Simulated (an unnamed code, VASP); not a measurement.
# Cross-check of ZrSiTe between VASP and the unnamed code

Aim: how closely do two programs agree when they are given the same cell, functional and k mesh? The structure shown is the end of the unnamed-code relaxation below.

Calculated with the unnamed code; plane waves, with VASP 6.6.1 beside it; single point at LDA and single point at PBEsol.

## (1) The structure

The structure is tetragonal, space group P4/nmm (No. 129). Conventional cell: a = 3.690 Å, b = 3.690 Å, c = 9.560 Å, α = 90.00°, β = 90.00°, γ = 90.00°. Nearest to Zr lie 4 Si at 2.80 Å and 4 Te at 2.91 Å. Nearest to Si lie 4 Si at 2.61 Å and 4 Zr at 2.80 Å. Nearest to Te lie 4 Zr at 2.91 Å. Farther neighbours and most contacts between anions are not listed.

## (2) the unnamed code: relaxation, LDA

The unnamed code runs on its default PAW (the set named soft_2) files.

This run makes the geometry at which the two programs are then compared.

Contents of input.yaml:

```yaml
crystal:
  lattice:
    - [3.69, 0.0, 0.0]
    - [0.0, 3.69, 0.0]
    - [0.0, 0.0, 9.56]
  atoms:
    - { symbol: Zr, position: [0.0, 0.5, 0.23] }
    - { symbol: Zr, position: [0.5, 0.0, 0.77] }
    - { symbol: Si, position: [0.0, 0.0, 0.0] }
    - { symbol: Si, position: [0.5, 0.5, 0.0] }
    - { symbol: Te, position: [0.0, 0.5, 0.64] }
    - { symbol: Te, position: [0.5, 0.0, 0.36] }
hamiltonian:
  xc: lda
kpoints:
  mp_grid: { grid: [10, 10, 4] }
scf:
  occupations: { method: fermi_dirac, width: 0.05 }
  convergence: { dr2_threshold: 1.0e-09 }
relax:
  max_steps: 40
  f_tol: 0.005
```

On the command line:

```console
$ dft run input.yaml --threads 2 --pin off --max-ram 4096MiB --backend cpu --events-out ev --progress --plain --runs-dir out
```

Numbers of over 12 decimals in the logs are rounded to 6 here.

Log:

```text
Engine: dft, aarch64-unknown-linux-gnu
Pseudopotentials: kind: paw
Pseudopotential: Zr, paw, valence charge 12, recommended cutoff 420 eV (normal), Zr.paw
Pseudopotential: Si, paw, valence charge 4, recommended cutoff 420 eV (normal), Si.paw
Pseudopotential: Te, paw, valence charge 16, recommended cutoff 420 eV (normal), Te.paw
Functional definition: SPW92
  exchange = slater_x
  correlation = pw_c
Crystal: 6 atoms, lattice volume = 130.170 Å³
Basis set: ecut = 420 eV, 2511 PW (Γ)
Bands: 39, of which v1, the nominal top of the filled ones, is band 32 counted from 1 (31 counted from 0)
Symmetry: 16 space group operations
Space group: P4/nmm (ITA 129), of the structure as read, at distance tolerance 5.1e-5 Å
k-points: 63 of 400
Non-local potential: Zr, projectors of the file, l = 0: 3, l = 1: 2, l = 2: 2, l = 3: 2
Non-local potential: Si, projectors of the file, l = 0: 2, l = 1: 2, l = 2: 2
Non-local potential: Te, projectors of the file, l = 0: 2, l = 1: 2, l = 2: 2, l = 3: 2
PAW form: soft (Blöchl's): semilocal exchange-correlation on the pseudo side does not see the compensation charge
PAW frozen core: Zr, regenerated for the run's functional, and the local potential with it (the file was generated under x = pbe(κ = 0.804, μ = 0.219515), c = pbe(β = 0.066725))
PAW frozen core: Si, regenerated for the run's functional, and the local potential with it (the file was generated under x = pbe(κ = 0.804, μ = 0.219515), c = pbe(β = 0.066725))
PAW frozen core: Te, regenerated for the run's functional, and the local potential with it (the file was generated under x = pbe(κ = 0.804, μ = 0.219515), c = pbe(β = 0.066725))
PAW one-centre angular grid: Zr, 590 points (default); XC on 64 Gauss nodes
PAW one-centre angular grid: Si, 110 points (default); XC on 64 Gauss nodes
PAW one-centre angular grid: Te, 590 points (default); XC on 64 Gauss nodes
Initial density: superposition of atomic densities (neutral atoms: chi_scale 0, normalization atom), corrected by the library's trained network
Initial wavefunctions: pseudopotential atomic-orbital guess
Functional: x = slater, c = lda
SCF iter   1: F=—  HF=-23031.835306 eV  |F-HF|=—  |Δ(HF+E_count)|=         —  Δρ=5.74e-3  dr2=5.47e-2  ethr=1.77e-3  ⟨swp⟩=7.2  Hψ=11280  notcnv=0  defer=3
preconditioner: auto → Kerker (q_TF=auto, 2.424 Å⁻¹)  [metal: Δε(μ)=0.117 eV  Ē_g=6.800 eV  σ=0.050 eV  W_gap=0.46  n_scr=30 (ndim 8)  ℏωp=17.2 eV  f_vac=0.000  D(μ)=0.87/eV (n_scr^D=2)]
SCF iter   2: F=—  HF=-23031.830573 eV  |F-HF|=—  |Δ(HF+E_count)|=   4.73e-3  Δρ=3.21e-3  dr2=2.53e-2  ethr=8.54e-5  ⟨swp⟩=1.5  Hψ=3013  notcnv=0  defer=14
SCF iter   3: F=—  HF=-23031.827667 eV  |F-HF|=—  |Δ(HF+E_count)|=   2.91e-3  Δρ=4.87e-4  dr2=2.26e-3  ethr=3.95e-5  ⟨swp⟩=2.0  Hψ=2712  notcnv=0  defer=14
SCF iter   4: F=—  HF=-23031.827341 eV  |F-HF|=—  |Δ(HF+E_count)|=   3.26e-4  Δρ=2.24e-4  dr2=1.27e-4  ethr=3.53e-6  ⟨swp⟩=2.0  Hψ=2880  notcnv=0  defer=14
SCF iter   5: F=—  HF=-23031.827321 eV  |F-HF|=—  |Δ(HF+E_count)|=   1.97e-5  Δρ=7.82e-5  dr2=3.51e-5  ethr=1.99e-7  ⟨swp⟩=3.0  Hψ=4301  notcnv=0  defer=14
SCF iter   6: F=—  HF=-23031.827316 eV  |F-HF|=—  |Δ(HF+E_count)|=   5.03e-6  Δρ=2.36e-5  dr2=2.50e-6  ethr=5.48e-8  ⟨swp⟩=2.0  Hψ=2926  notcnv=0  defer=14
SCF iter   7: F=—  HF=-23031.827315 eV  |F-HF|=—  |Δ(HF+E_count)|=   1.52e-6  Δρ=6.47e-6  dr2=9.55e-8  ethr=3.91e-9  ⟨swp⟩=2.0  Hψ=3019  notcnv=0  defer=15
SCF iter   8: F=—  HF=-23031.827315 eV  |F-HF|=—  |Δ(HF+E_count)|=   2.15e-8  Δρ=1.98e-6  dr2=1.19e-8  ethr=1.49e-10  ⟨swp⟩=2.2  Hψ=4125  notcnv=0  defer=15
SCF iter   9: F=-23031.827315 eV  HF=-23031.827315 eV  |F-HF|=1.38e-10  |Δ(HF+E_count)|=   2.26e-9  Δρ=3.74e-7  dr2=2.52e-10  ethr=1.56e-12  ⟨swp⟩=3.2  Hψ=9868  notcnv=0
SCF 1 converged in 9 iterations: F = -23031.827315 eV  dr2 = 2.52e-10
  greatest PAW one-centre occupation: 0.999 electrons in one spin orbital (limit 2), on the Te atom at site 5 (counted from 0), in its partial waves of l = 2
relax step   1: F+E_penalty+E_count = -23031.82731478 eV  Δ(F+E_penalty+E_count) = +0.000e0 eV  max|allowed force component| = 9.934e-1 eV/Å  Δτ_max = 0.0000 Å  (9 SCF iters, accepted)
[...]
relax step   2: F+E_penalty+E_count = -23031.74259261 eV  Δ(F+E_penalty+E_count) = +8.472e-2 eV  max|allowed force component| = 1.708e0 eV/Å  Δτ_max = 0.1948 Å  (10 SCF iters, rejected (line search))
[...]
relax step   3: F+E_penalty+E_count = -23031.91112894 eV  Δ(F+E_penalty+E_count) = -8.381e-2 eV  max|allowed force component| = 7.303e-2 eV/Å  Δτ_max = 0.0940 Å  (9 SCF iters, accepted)
[...]
relax step   4: F+E_penalty+E_count = -23031.91161201 eV  Δ(F+E_penalty+E_count) = -4.831e-4 eV  max|allowed force component| = 1.177e-2 eV/Å  Δτ_max = 0.0076 Å  (8 SCF iters, accepted)
[...]
relax step   5: F+E_penalty+E_count = -23031.91163299 eV  Δ(F+E_penalty+E_count) = -2.098e-5 eV  max|allowed force component| = 2.149e-4 eV/Å  Δτ_max = 0.0019 Å  (6 SCF iters, accepted)
NSCF: frozen V_eff on 63 k-points
the band table was solved once a step of the walk had ended and its energy, with any forces and stress, was formed, with the checks that follow a solve (10407 applications of the Hamiltonian). They found nothing against the state; the energy, forces and stress were not computed again (output.eigenvalues in the input reference)
SCF converged after 6 iterations
Free energy (F): -23031.911633 eV
Harris-Foulkes:  -23031.911633 eV  (|F-HF|=8.73e-11)
Internal energy: -23031.902265 eV  (E = F + TS)
E sigma→0 (E₀):  -23031.906949 eV
Entropy (-TS):   -0.009368 eV (-1.561 meV/atom)
Fermi energy:    11.828182 eV
--- Per-component energies (eV) ---
  E_band       = -621.182092
  E_kinetic    = 1117.528533
  E_local      = -4083.619398  (includes V_loc(G=0)·N_el)
  E_nonlocal   = -388.030833
  E_hartree    = 2181.907522
  E_xc         = -682.976391
  E_vxc        = -691.466771  (∫ρ·V_xc dr)
  E_paw        = -15691.472645  (= ΣΔE_a)
  E_vpaw       = -939.408326  (= ΣTr[D̂ρ^β])
  E_aug_tail   = -0.000323  (compensation charges beyond the density's cutoff)
  E_ewald      = -5487.505515
  E_core_change = 2.266786  (= ΣΔE_core)
  E_smearing   = -0.009368  (= −TS)
  E_closure    = 0.000000  (closes the sum)
  Σ components = -23031.911633   (vs F -23031.911633, Δ=0.00e0)
--- Forces (eV/Å), atoms counted from 1 ---
  atom   1  Zr     0.00000000     0.00000000     0.00017853
  atom   2  Zr     0.00000000     0.00000000    -0.00017853
  atom   3  Si     0.00000000     0.00000000     0.00000000
  atom   4  Si     0.00000000     0.00000000     0.00000000
  atom   5  Te    -0.00000000     0.00000000     0.00021487
  atom   6  Te     0.00000000     0.00000000    -0.00021487
  max |Σ_I F_I| component: 4.34e-19 eV/Å
--- Band table (eV; the first three rows and the last of 63) ---
  k-point 0: bands = [... 28 lower, 10.5275, 10.7733, 10.8214, 10.8214, 12.9305, 13.1820, 13.6798, 13.8008, ... 3 higher]
  k-point 1: bands = [... 28 lower, 10.3186, 10.4605, 11.0406, 11.0406, 12.9756, 12.9925, 13.6815, 13.7989, ... 3 higher]
  k-point 2: bands = [... 28 lower, 10.1845, 10.1845, 11.1827, 11.1827, 12.9582, 13.0224, 13.5105, 13.6833, ... 3 higher]
  k-point 62: bands = [... 28 lower, 9.4527, 9.4527, 10.2572, 10.2572, 12.8316, 12.8316, 15.0925, 15.0925, ... 3 higher]
--- Relaxed structure (5 steps of the walk, 4 accepted, 0 SCFs on fresh bases) ---
  F+E_penalty+E_count = -23031.91163299 eV   max|allowed force component| = 2.149e-4 eV/Å
  atoms:
    - { symbol: Zr, position: [0, 0.5, 0.220855] }
    - { symbol: Zr, position: [0.5, 0, 0.779145] }
    - { symbol: Si, position: [0, 0, 0] }
    - { symbol: Si, position: [0.5, 0.5, 0] }
    - { symbol: Te, position: [0, 0.5, 0.644980] }
    - { symbol: Te, position: [0.5, 0, 0.355020] }
```

The job ended after 35 s (2 threads of Arm Neoverse V2, shared host; peak memory 0.56 GiB).

Reading the cycles: dr2 is the Hartree energy of the density residual (eV), the measure of convergence; HF is the Harris–Foulkes estimate of the energy, which meets the free energy F at convergence.

## (3) VASP: single point, LDA

The same cell, functional (in two slightly different forms), mesh and smearing now go to VASP, with its own data sets and cutoff.

Lines of VASP's logs that name or quote its potential files are left out.

Contents of INCAR:

```
SYSTEM = ZrSiTe
PREC = Accurate
ENCUT = 400
EDIFF = 1E-06
NELM = 100
ISMEAR = -1
SIGMA = 0.05
LREAL = .FALSE.
ALGO = Normal
GGA = CA
NBANDS = 28
LORBIT = 11
LWAVE = .FALSE.
LCHARG = .FALSE.
KPAR = 2
ISIF = 2
```

Contents of POSCAR:

```
ZrSiTe
1.0
    3.6900000000      0.0000000000      0.0000000000
    0.0000000000      3.6900000000      0.0000000000
    0.0000000000      0.0000000000      9.5600000000
Zr Si Te
2 2 2
Direct
    0.0000000000      0.5000000000      0.2208549423
    0.5000000000      0.0000000000      0.7791450577
    0.0000000000      0.0000000000      0.0000000000
    0.5000000000      0.5000000000      0.0000000000
    0.0000000000      0.5000000000      0.6449804863
    0.5000000000      0.0000000000      0.3550195137
```

Contents of KPOINTS:

```
Automatic mesh
0
Gamma
10 10 4
0 0 0
```

The projector-augmented-wave data sets are Zr_sv, Si and Te (LDA family, release 64).

On the command line:

```console
$ mpirun -np 2 vasp_std
```

Log:

```text
[banner, memory and clock lines left out]
running    2 mpi-ranks, on    1 nodes
 distrk:  each k-point on    1 cores,    2 groups
 distr:  one band on    1 cores,    1 groups

 POSCAR found type information on POSCAR ZrSiTe
 POSCAR found :  3 types and       6 ions
 LDA part: xc-table for (Slater(with rela. corr.)+CA(PZ))
 , standard interpolation
 POSCAR, INCAR and KPOINTS ok, starting setup
 FFT: planning ... GRIDC
 FFT: planning ... GRID_SOFT
 FFT: planning ... GRID
 WAVECAR not read
 entering main loop
       N       E                     dE             d eps       ncg     rms          rms(c)
DAV:   1     0.272397624100E+03    0.27240E+03   -0.18106E+04  3544   0.116E+03
DAV:   2    -0.225743166995E+02   -0.29497E+03   -0.28997E+03  4316   0.315E+02
DAV:   3    -0.442571287214E+02   -0.21683E+02   -0.21477E+02  5900   0.677E+01
DAV:   4    -0.456579305513E+02   -0.14008E+01   -0.13987E+01  5112   0.162E+01
DAV:   5    -0.457231471157E+02   -0.65217E-01   -0.65207E-01  5272   0.285E+00    0.205E+01
DAV:   6    -0.434793008210E+02    0.22438E+01   -0.90395E+00  4152   0.137E+01    0.843E+00
DAV:   7    -0.434251455130E+02    0.54155E-01   -0.96957E-01  5292   0.428E+00    0.297E+00
DAV:   8    -0.434054125343E+02    0.19733E-01   -0.99138E-02  4704   0.147E+00    0.106E+00
DAV:   9    -0.434033674664E+02    0.20451E-02   -0.14617E-02  4712   0.556E-01    0.560E-01
DAV:  10    -0.434035682496E+02   -0.20078E-03   -0.53859E-03  4656   0.404E-01    0.140E-01
DAV:  11    -0.434032039516E+02    0.36430E-03   -0.15386E-03  4240   0.196E-01    0.390E-02
DAV:  12    -0.434032109412E+02   -0.69897E-05   -0.11175E-04  5412   0.450E-02    0.217E-02
DAV:  13    -0.434032109181E+02    0.23100E-07   -0.47717E-06  3832   0.114E-02
   1 F= -.43403211E+02 E0= -.43398502E+02  d E =-.941723E-02
```

OUTCAR, selected parts (step 3):

```text
ion  position               nearest neighbor table
   1  0.000  0.500  0.221-   3 2.80   4 2.80   3 2.80   4 2.80   6 2.91   6 2.91   6 2.91   6 2.91

  LATTYP: Found a simple tetragonal cell.
 ALAT       =     3.6900000000
 C/A-ratio  =     2.5907859079

 Subroutine GETGRP returns: Found 16 space group operations
 (whereof  8 operations were pure point group operations)

The static configuration has the point symmetry D_2d.
 The point group associated with its full space group is D_4h.

 Found     63 irreducible k-points:

   k-points           NKPTS =     63   k-points in BZ     NKDIM =     63   number of bands    NBANDS=     28

   dimension x,y,z NGX =    24 NGY =   24 NGZ =   64
   dimension x,y,z NGXF=    48 NGYF=   48 NGZF=  128

   ENCUT  =  400.0 eV  29.40 Ry    5.42 a.u.   6.02  6.02 15.59*2*pi/ulx,y,z

   NELECT =      44.0000    total number of electrons

 k-points in reciprocal lattice and weights: Automatic mesh
   0.00000000  0.00000000  0.00000000       0.003
   0.10000000  0.00000000  0.00000000       0.010
   0.20000000  0.00000000  0.00000000       0.010
   0.30000000  0.00000000  0.00000000       0.010
   0.40000000  0.00000000  0.00000000       0.010
   0.50000000  0.00000000  0.00000000       0.005
   0.10000000  0.10000000  0.00000000       0.010
   0.20000000  0.10000000  0.00000000       0.020
   0.30000000  0.10000000  0.00000000       0.020
[...]
0.50000000  0.40000000  0.50000000       0.010
   0.50000000  0.50000000  0.50000000       0.003

 average (electrostatic) potential at core
       1 -74.8715       2 -74.8715       3 -82.0315       4 -82.0315       5 -86.3907
       6 -86.3907

 E-fermi :   8.6082

 k-point     1 :       0.0000    0.0000    0.0000
  band No.  band energies     occupation
    ...
     18       7.3105      2.00000
     19       7.3105      2.00000
     20       7.5515      2.00000
     21       7.6025      2.00000
     22       7.6025      2.00000
     23       9.7085      0.00000
     24       9.9767      0.00000
     25      10.4483      0.00000
     26      10.5695      0.00000
     27      10.7985      0.00000
    ...

 k-point     2 :       0.1000    0.0000    0.0000
  band No.  band energies     occupation
    ...
     18       7.0642      2.00000
     19       7.2443      2.00000
     20       7.5075      2.00000
     21       7.5515      2.00000
     22       7.8411      2.00000
     23      10.0066      0.00000
     24      10.0928      0.00000
     25      10.1647      0.00000
     26      10.3851      0.00000
     27      10.6408      0.00000
    ...

 k-point     3 :       0.2000    0.0000    0.0000
  band No.  band energies     occupation
    ...
     18       7.0778      2.00000
     19       7.1973      2.00000
     20       7.3810      2.00000
     21       7.4924      2.00000
     22       8.0561      1.99997
     23       9.6528      0.00000
     24       9.8316      0.00000
     25      10.3097      0.00000
     26      10.8711      0.00000
     27      10.9002      0.00000
    ...

  Total       -2.7051677     -2.7051677     -2.0126574      0.0000000      0.0000000      0.0000000
  in kB      -33.2961595    -33.2961595    -24.7724986      0.0000000      0.0000000      0.0000000
  external PRESSURE =     -30.4549392 kB  Pullay stress =       0.0000000 kB

  energy-cutoff  :      400.00
  volume of cell :      130.17
      direct lattice vectors                 reciprocal lattice vectors
     3.690000000  0.000000000  0.000000000     0.271002710  0.000000000  0.000000000
     0.000000000  3.690000000  0.000000000     0.000000000  0.271002710  0.000000000
     0.000000000  0.000000000  9.560000000     0.000000000  0.000000000  0.104602510

 POSITION                                       TOTAL-FORCE (eV/Angst)
 -----------------------------------------------------------------------------------
      0.00000      1.84500      2.11137        -0.000000      0.000000      0.007067
      1.84500      0.00000      7.44863         0.000000     -0.000000     -0.007067
      0.00000      0.00000      0.00000         0.000000      0.000000      0.000000
      1.84500      1.84500      0.00000        -0.000000     -0.000000      0.000000
      0.00000      1.84500      6.16601         0.000000      0.000000     -0.020393
      1.84500      0.00000      3.39399         0.000000     -0.000000      0.020393
 -----------------------------------------------------------------------------------
    total drift:                                0.000000      0.000000      0.000000

  FREE ENERGIE OF THE ION-ELECTRON SYSTEM (eV)
  ---------------------------------------------------
  free  energy   TOTEN  =       -43.4032109181 eV

  energy  without entropy=      -43.3937936871  energy(sigma->0) =      -43.39850230

 total charge
# of ion       s       p       d       tot
------------------------------------------
    1        2.156   5.979   1.709   9.844
    2        2.156   5.979   1.709   9.844
    3        0.767   0.881   0.000   1.648
    4        0.767   0.881   0.000   1.648
    5        1.370   2.079   0.044   3.493
    6        1.370   2.079   0.044   3.493
--------------------------------------------------
tot          8.586  17.879   3.506  29.972

[... 3 further parts left out ...]
```

The run ends at a pressure of -3.05 GPa, with forces up to 0.020 eV/Å.

## (4) Comparison

Known differences besides the PAW data sets themselves: the two LDA forms differ slightly; the data sets hold 64 valence electrons in the unnamed code (default PAW (the set named soft_2) files) and 44 in VASP; the cutoff is 420 eV in the unnamed code and 400 eV in VASP; the unnamed code makes its cores anew for this functional, VASP keeps those of its LDA data sets. Total energies have different zeros and are not compared.

At this near-relaxed geometry the largest component of a force difference is 21 meV/Å.

[end of part 1 of 2]

[Lines on the potential files, build, host, timing and source positions are cut from VASP's logs without a mark.]

[Logs are printed without paths, hosts, clocks, repeated set-up lines and the standing remarks that a program may print on its own settings, such as how far it seeks lower states.]

[Hosts, paths, dates, database ids (printed as entryN), source tags and the programs' standing remarks are cut or masked in the printed files.]
